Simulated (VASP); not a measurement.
# Al2Pd (Fm-3m) in VASP: density of states with PBEsol+D3(BJ)

Aim: the density of states of Al2Pd with PBEsol+D3(BJ).

All numbers are computed with VASP 6.6.1; they aren't measurements. Logs are shortened: lines on timing, memory, paths and dates and some standing lists are left out, and cuts for length are marked.

## 1. The crystal as given

Symmetry: Fm-3m, No. 225, cubic system. The conventional cell has a = 5.899 Å, b = 5.899 Å, c = 5.899 Å, α = 90.00°, β = 90.00°, γ = 90.00°. Al (site symmetry -43m) has 4 Pd at 2.55 Å as nearest neighbours. Around Pd (site symmetry m-3m) lie 8 Al at 2.55 Å.

The cell comes from a database or a generator and needn't be the stable form of this composition.

## 2. Density of states, PBEsol+D3(BJ)

File POSCAR:

```
Al2Pd
1.0
    0.0000000000      2.9495360000      2.9495360000
    2.9495360000      0.0000000000      2.9495360000
    2.9495360000      2.9495360000      0.0000000000
Al Pd
2 1
Direct
    0.2500000000      0.2500000000      0.2500000000
    0.7500000000      0.7500000000      0.7500000000
    0.0000000000      0.0000000000      0.0000000000
```

File INCAR.step1:

```
ALGO = Normal
EDIFF = 1E-7
ENCUT = 520
GGA = PS
ISIF = 2
ISMEAR = -1
IVDW = 12
LASPH = True
LCHARG = True
LMAXMIX = 4
LREAL = False
LWAVE = False
NBANDS = 15
NELM = 100
PREC = Accurate
SIGMA = 0.15
```

File KPOINTS.step1:

```
k-points
0
Gamma
  4 4 4
```

File INCAR.step2:

```
ALGO = Normal
EDIFF = 1E-7
ENCUT = 520
GGA = PS
ICHARG = 11
ISIF = 2
ISMEAR = -5
IVDW = 12
LASPH = True
LCHARG = False
LMAXMIX = 4
LORBIT = 11
LREAL = False
LWAVE = False
NBANDS = 15
NEDOS = 2001
NELM = 100
PREC = Accurate
SIGMA = 0.15
```

File KPOINTS.step2:

```
k-points
0
Gamma
  6 6 6
```

Potentials or basis: VASP PAW PBE potentials, release 64 (Al, Pd).

Command:

```sh
$ cat potpaw_PBE.64/Al/POTCAR potpaw_PBE.64/Pd/POTCAR > POTCAR
$ cp INCAR.step1 INCAR
$ cp KPOINTS.step1 KPOINTS
$ mpirun -np 1 vasp_std > vasp.out
$ cp INCAR.step2 INCAR
$ cp KPOINTS.step2 KPOINTS
$ mpirun -np 1 vasp_std > vasp.out
```

OUTCAR:

```text
EDIFF = 1E-7
   ENCUT = 520
   GGA = PS
   ICHARG = 11
   ISIF = 2
   ISMEAR = -5
   IVDW = 12
   LASPH = True
   LORBIT = 11
   LREAL = False
   NELM = 100
   PREC = Accurate
 IVDW          = 12

 ion  position               nearest neighbor table
   1  0.250  0.250  0.250-   3 2.55   3 2.55   3 2.55   3 2.55   2 2.95   2 2.95   2 2.95   2 2.95
                             2 2.95   2 2.95
   2  0.750  0.750  0.750-   3 2.55   3 2.55   3 2.55   3 2.55   1 2.95   1 2.95   1 2.95   1 2.95
                             1 2.95   1 2.95
   3  0.000  0.000  0.000-   2 2.55   2 2.55   2 2.55   1 2.55   2 2.55   1 2.55   1 2.55   1 2.55

  LATTYP: Found a face centered cubic cell.
 ALAT       =     5.8990720000

  Lattice vectors:

 A1 = (   0.0000000000,   2.9495360000,   2.9495360000)
 A2 = (   2.9495360000,   0.0000000000,   2.9495360000)
 A3 = (   2.9495360000,   2.9495360000,   0.0000000000)

Analysis of symmetry for initial positions (statically):
=====================================================================
 Subroutine PRICEL returns:
 Original cell was already a primitive cell.

 Routine SETGRP: Setting up the symmetry group for a
 face centered cubic supercell.

 Subroutine GETGRP returns: Found 48 space group operations
 (whereof 48 operations were pure point group operations)
 out of a pool of 48 trial point group operations.

The static configuration has the point symmetry O_h .

Analysis of symmetry for dynamics (positions and initial velocities):
=====================================================================
 Subroutine PRICEL returns:
 Original cell was already a primitive cell.

 Routine SETGRP: Setting up the symmetry group for a
 face centered cubic supercell.

 Subroutine GETGRP returns: Found 48 space group operations
 (whereof 48 operations were pure point group operations)
 out of a pool of 48 trial point group operations.

The dynamic configuration has the point symmetry O_h .

 Subroutine INISYM returns: Found 48 space group operations
 (whereof 48 operations are pure point group operations),
 and found     1 'primitive' translations

----------------------------------------------------------------------------------------

                                     Primitive cell

  volume of cell :      51.3205

  direct lattice vectors                    reciprocal lattice vectors
     0.000000000  2.949536000  2.949536000    -0.169518189  0.169518189  0.169518189
     2.949536000  0.000000000  2.949536000     0.169518189 -0.169518189  0.169518189
     2.949536000  2.949536000  0.000000000     0.169518189  0.169518189 -0.169518189

  length of vectors
     4.171273814  4.171273814  4.171273814     0.293614116  0.293614116  0.293614116

  position of ions in fractional coordinates (direct lattice)
     0.250000000  0.250000000  0.250000000
     0.750000000  0.750000000  0.750000000
     0.000000000  0.000000000  0.000000000

  ion indices of the primitive-cell ions
   primitive index   ion index
                 1           1
                 2           2
                 3           3

----------------------------------------------------------------------------------------

 KPOINTS: k-points

Automatic generation of k-mesh.
 Grid dimensions read from file:
 generate k-points for:    6    6    6

 Generating k-lattice:

  Cartesian coordinates                     Fractional coordinates (reciprocal lattice)
    -0.028253031  0.028253031  0.028253031     0.166666667  0.000000000  0.000000000
     0.028253031 -0.028253031  0.028253031     0.000000000  0.166666667  0.000000000
     0.028253031  0.028253031 -0.028253031     0.000000000  0.000000000  0.166666667

  Length of vectors
     0.048935686  0.048935686  0.048935686

  Shift w.r.t. Gamma in fractional coordinates (k-lattice)
     0.000000000  0.000000000  0.000000000

 TETIRR: Found     35 inequivalent tetrahedra from     1296

 Subroutine IBZKPT returns following result:
 ===========================================

 Found     16 irreducible k-points:

 Following reciprocal coordinates:
            Coordinates               Weight
  0.000000  0.000000  0.000000      1.000000
  0.166667  0.000000  0.000000      8.000000
  0.333333  0.000000  0.000000      8.000000
  0.500000  0.000000  0.000000      4.000000
  0.166667  0.166667  0.000000      6.000000
  0.333333  0.166667  0.000000     24.000000
[... 8 lines left out ...]
 -0.333333  0.333333  0.166667     24.000000
 -0.333333  0.500000  0.166667     12.000000
   k-points           NKPTS =     16   k-points in BZ     NKDIM =     16   number of bands    NBANDS=     15
   number of dos      NEDOS =   2001   number of ions     NIONS =      3
   total plane-waves  NPLWV =  32768
   dimension x,y,z NGX =    32 NGY =   32 NGZ =   32
   dimension x,y,z NGXF=    64 NGYF=   64 NGZF=   64
   ions per type =               2   1
   NGX,Y,Z   is equivalent  to a cutoff of  12.75, 12.75, 12.75 a.u.
   NGXF,Y,Z  is equivalent  to a cutoff of  25.51, 25.51, 25.51 a.u.
 SYSTEM =  unknown system
   PREC   = accura    normal or accurate (medium, high low for compatibility)
   ISTART =      0    job   : 0-new  1-cont  2-samecut
   ICHARG =     11    charge: 1-file 2-atom 10-const
   ISPIN  =      1    spin polarized calculation?
   LNONCOLLINEAR =      F non collinear calculations
   LSORBIT =      F    spin-orbit coupling
   LASPH  =      T    aspherical Exc in radial PAW
   ENCUT  =  520.0 eV  38.22 Ry    6.18 a.u.   7.76  7.76  7.76*2*pi/ulx,y,z
   NELM   =    100;   NELMIN=  2; NELMDL=  0     # of ELM steps
   EDIFF  = 0.1E-06   stopping-criterion for ELM
   LREAL  =      F    real-space projection
   EDIFFG = 0.1E-05   stopping-criterion for IOM
   NSW    =      0    number of steps for IOM
   IBRION =     -1    ionic relax: 0-MD 1-quasi-New 2-CG
   NFREE  =      0    steps in history (QN), initial steepest desc. (CG)
   ISIF   =      2    stress and relaxation
   ISYM   =      2    0-nonsym 1-usesym 2-fastsym
   POTIM  = 0.5000    time-step for ionic-motion
   TEBEG  =    0.0;   TEEND  =   0.0 temperature during run
   PSTRESS=    0.0 pullay stress
   NELECT =      16.0000    total number of electrons
   NUPDOWN=      -1.0000    fix difference up-down
   EMIN   =  10.00;   EMAX   =-10.00  energy-range for DOS
   EFERMI =   0.00;   METHOD = LEGACY
   ISMEAR =    -5;   SIGMA  =   0.15  broadening in eV -4-tet -1-fermi 0-gaus
   EFERMI_NEDOS =   21; number of points for ismear=-14 and -15
   IALGO  =     38    algorithm
   IMIX   =      4    mixing-type and parameters
     AMIX     =   0.40;   BMIX     =  1.00
     AMIX_MAG =   1.60;   BMIX_MAG =  1.00
  volume/ion in A,a.u.               =      17.11       115.44
  Fermi-wavevector in a.u.,A,eV,Ry     =   1.110072  2.097732 16.765911  1.232260
  Thomas-Fermi vector in A             =   2.246619
   LORBIT       =     11    0 simple, 1 ext, 2 COOP (PROOUT), +10 PAW based schemes
   GGA     = PS    functional components
   LHFCALC =     F    Hartree Fock is set to
   AEXX    =    0.0000 exact exchange contribution
   IVDW    =    12    specifies the selected vdW correction
   LEPSILON=     F    determine dielectric tensor
   LRPA    =     F    only Hartree local field effects (RPA)
 non-spin polarized calculation
 Fermi weights with tetrahedron method with Bloechl corrections
  energy-cutoff  :      520.00
  volume of cell :       51.32
 maximum number of plane-waves:      1411

 number of electron      16.0000003 magnetization

 Free energy of the ion-electron system (eV)
  ---------------------------------------------------
  ext. energy  EPLUGINS =         0.00000000
  ---------------------------------------------------
  free energy    TOTEN  =       -15.98724844 eV

  energy without entropy =      -15.98724844  energy(sigma->0) =      -15.98724844

 E-fermi :   7.5638     XC(G=0): -10.7350

 val. band max:        7.5467728544   @ k =  -0.3333   0.3333   0.0000
 cond. band min:       7.6053684806   @ k =  -0.1667   0.1667   0.0000
 fundamental gap:      0.0585956261
 Fermi energy:         7.5637972862

 k-point     1 :       0.0000    0.0000    0.0000
  band No.  band energies     occupation
      1      -2.0076      2.00000
      2       2.7636      2.00000
      3       2.7636      2.00000
      4       2.7636      2.00000
      5       3.8875      2.00000
      6       3.8875      2.00000
      7      10.7703      0.00000
      8      11.5824      0.00000
      9      11.5824      0.00000
     10      11.5824      0.00000
     11      12.1316      0.00000
     12      12.1316      0.00000
     13      12.1316      0.00000
     14      14.0927      0.00000
     15      14.0927      0.00000

 k-point     2 :       0.1667    0.0000    0.0000
  band No.  band energies     occupation
      1      -1.6410      2.00000
      2       2.5750      2.00000
      3       2.8626      2.00000
      4       2.8626      2.00000
      5       3.8636      2.00000
      6       3.8636      2.00000
      7       8.3559      0.32373
      8      10.4660      0.00000
      9      10.4660      0.00000
     10      11.2205      0.00000
     11      13.0086      0.00000
     12      13.0086      0.00000
     13      13.4736      0.00000
     14      13.6779      0.00000
     15      13.6779      0.00000
[... 221 lines left out ...]
      3       2.7923      2.00000
      4       3.4715      2.00000
      5       3.6330      2.00000
      6       4.2027      2.00000
      7       4.4467      2.00000
      8       5.8132      2.00000
      9       7.0337      1.79248
     10      11.5857      0.00000
     11      12.3532      0.00000
     12      14.6920      0.00000
     13      14.6994      0.00000
     14      16.2159      0.00000
     15      17.2649      0.00000

 k-point    16 :      -0.3333    0.5000    0.1667
  band No.  band energies     occupation
      1       1.8305      2.00000
      2       1.8436      2.00000
      3       2.3614      2.00000
      4       3.5899      2.00000
      5       3.7865      2.00000
      6       4.2366      2.00000
      7       4.5153      2.00000
      8       5.3171      2.00000
      9       6.3634      2.00731
     10      11.1407      0.00000
     11      12.2493      0.00000
     12      13.8375      0.00000
     13      15.8701      0.00000
     14      17.8635      0.00000
     15      19.1158      0.00000

------------------------ aborting loop because EDIFF is reached ----------------------------------------

 Edisp (eV)   -1.12261

 E8    (eV) :    -0.7536

  FORCE on cell =-STRESS in cart. coord.  units (eV):
  Direction    XX          YY          ZZ          XY          YZ          ZX
  --------------------------------------------------------------------------------------
  -------------------------------------------------------------------------------------
  Total      -1.93529    -1.93529    -1.93529     0.00000     0.00000     0.00000
  in kB     -60.41778   -60.41778   -60.41778     0.00000     0.00000     0.00000
  external pressure =      -60.42 kB  Pullay stress =        0.00 kB

 VOLUME and BASIS-vectors are now :
 -----------------------------------------------------------------------------
  energy-cutoff  :      520.00
  volume of cell :       51.32
      direct lattice vectors                 reciprocal lattice vectors
     0.000000000  2.949536000  2.949536000    -0.169518189  0.169518189  0.169518189
     2.949536000  0.000000000  2.949536000     0.169518189 -0.169518189  0.169518189
     2.949536000  2.949536000  0.000000000     0.169518189  0.169518189 -0.169518189

 POSITION                                       TOTAL-FORCE (eV/Angst)
 -----------------------------------------------------------------------------------
      1.47477      1.47477      1.47477        -0.000000     -0.000000     -0.000000
      4.42430      4.42430      4.42430         0.000000      0.000000      0.000000
      0.00000      0.00000      0.00000        -0.000000     -0.000000     -0.000000
 -----------------------------------------------------------------------------------
    total drift:                                0.000000     -0.000000      0.000000

  FREE ENERGIE OF THE ION-ELECTRON SYSTEM (eV)
  ---------------------------------------------------
  free  energy   TOTEN  =       -17.1098615855 eV

  energy  without entropy=      -17.1098615855  energy(sigma->0) =      -17.10986159

 total charge

# of ion       s       p       d       tot
------------------------------------------
    1        0.409   0.356   0.000   0.765
    2        0.409   0.356   0.000   0.765
    3        0.637   0.671   8.560   9.868
--------------------------------------------------
tot          1.454   1.384   8.560  11.399
```

It took 20 s on 1 thread of Intel Xeon Platinum 8375C at 2.90GHz (Ice Lake), shared host; peak memory 0.18 GiB.

What came out:

```
Valence electrons inside the program's atomic spheres : Al 0.77; Pd 9.87
Dispersion energy per atom                            : -0.374 eV
```

States per cell in windows of 0.5 eV (zero at the Fermi level; states under -8 eV left out):
| from (eV) | total | Pd3_d | Pd3_p | Al1_p | Al2_p | Pd3_s | Al1_s |
| --- | --- | --- | --- | --- | --- | --- | --- |
| -8.0 | 0.30 | 0.01 | 0.01 | 0.00 | 0.00 | 0.05 | 0.03 |
| -7.5 | 0.44 | 0.04 | 0.01 | 0.01 | 0.01 | 0.06 | 0.04 |
| -7.0 | 0.40 | 0.06 | 0.02 | 0.01 | 0.01 | 0.05 | 0.04 |
| -6.5 | 0.39 | 0.10 | 0.02 | 0.00 | 0.00 | 0.03 | 0.03 |
| -6.0 | 1.39 | 0.51 | 0.08 | 0.01 | 0.01 | 0.00 | 0.11 |
| -5.5 | 0.63 | 0.36 | 0.01 | 0.01 | 0.01 | 0.01 | 0.02 |
| -5.0 | 2.20 | 1.51 | 0.02 | 0.06 | 0.06 | 0.01 | 0.01 |
| -4.5 | 1.54 | 1.22 | 0.01 | 0.03 | 0.03 | 0.02 | 0.00 |
| -4.0 | 2.72 | 2.23 | 0.02 | 0.03 | 0.03 | 0.05 | 0.00 |
| -3.5 | 1.98 | 1.58 | 0.02 | 0.02 | 0.02 | 0.06 | 0.01 |
| -3.0 | 0.75 | 0.32 | 0.04 | 0.02 | 0.02 | 0.09 | 0.01 |
| -2.5 | 0.38 | 0.12 | 0.03 | 0.02 | 0.02 | 0.04 | 0.01 |
| -2.0 | 0.61 | 0.18 | 0.07 | 0.03 | 0.03 | 0.04 | 0.01 |
| -1.5 | 0.53 | 0.13 | 0.07 | 0.03 | 0.03 | 0.03 | 0.01 |
| -1.0 | 0.74 | 0.16 | 0.12 | 0.05 | 0.05 | 0.02 | 0.01 |
| -0.5 | 0.64 | 0.12 | 0.11 | 0.04 | 0.04 | 0.01 | 0.01 |
| 0.0 | 0.57 | 0.09 | 0.11 | 0.04 | 0.04 | 0.01 | 0.01 |
| 0.5 | 0.57 | 0.07 | 0.11 | 0.04 | 0.04 | 0.01 | 0.01 |
| 1.0 | 0.36 | 0.04 | 0.08 | 0.03 | 0.03 | 0.01 | 0.00 |
| 1.5 | 0.20 | 0.02 | 0.04 | 0.01 | 0.01 | 0.00 | 0.00 |
| 2.0 | 0.20 | 0.03 | 0.04 | 0.01 | 0.01 | 0.00 | 0.01 |
| 2.5 | 0.40 | 0.09 | 0.03 | 0.01 | 0.01 | 0.01 | 0.03 |
| 3.0 | 0.98 | 0.19 | 0.02 | 0.03 | 0.03 | 0.01 | 0.08 |
| 3.5 | 0.78 | 0.13 | 0.02 | 0.03 | 0.03 | 0.01 | 0.06 |
| 4.0 | 0.26 | 0.03 | 0.01 | 0.01 | 0.01 | 0.02 | 0.01 |
| 4.5 | 1.22 | 0.18 | 0.06 | 0.07 | 0.07 | 0.03 | 0.03 |
| 5.0 | 0.72 | 0.12 | 0.02 | 0.06 | 0.06 | 0.01 | 0.01 |
| 5.5 | 0.58 | 0.08 | 0.01 | 0.05 | 0.05 | 0.02 | 0.02 |
| 6.0 | 0.88 | 0.08 | 0.03 | 0.06 | 0.06 | 0.04 | 0.03 |
| 6.5 | 0.99 | 0.08 | 0.03 | 0.07 | 0.07 | 0.05 | 0.02 |
| 7.0 | 0.87 | 0.07 | 0.04 | 0.06 | 0.06 | 0.04 | 0.02 |
| 7.5 | 0.98 | 0.07 | 0.07 | 0.07 | 0.07 | 0.03 | 0.02 |

Caveat: the k mesh is coarse (spacing up to 0.46 Å⁻¹), so the values aren't converged; three body term missing; the PAW data sets were made with another functional, which shifts forces and pressure a little; pairwise dispersion overbinds metals, which lowers pressure and volume; tetrahedron occupations give inexact forces and stress in metals.
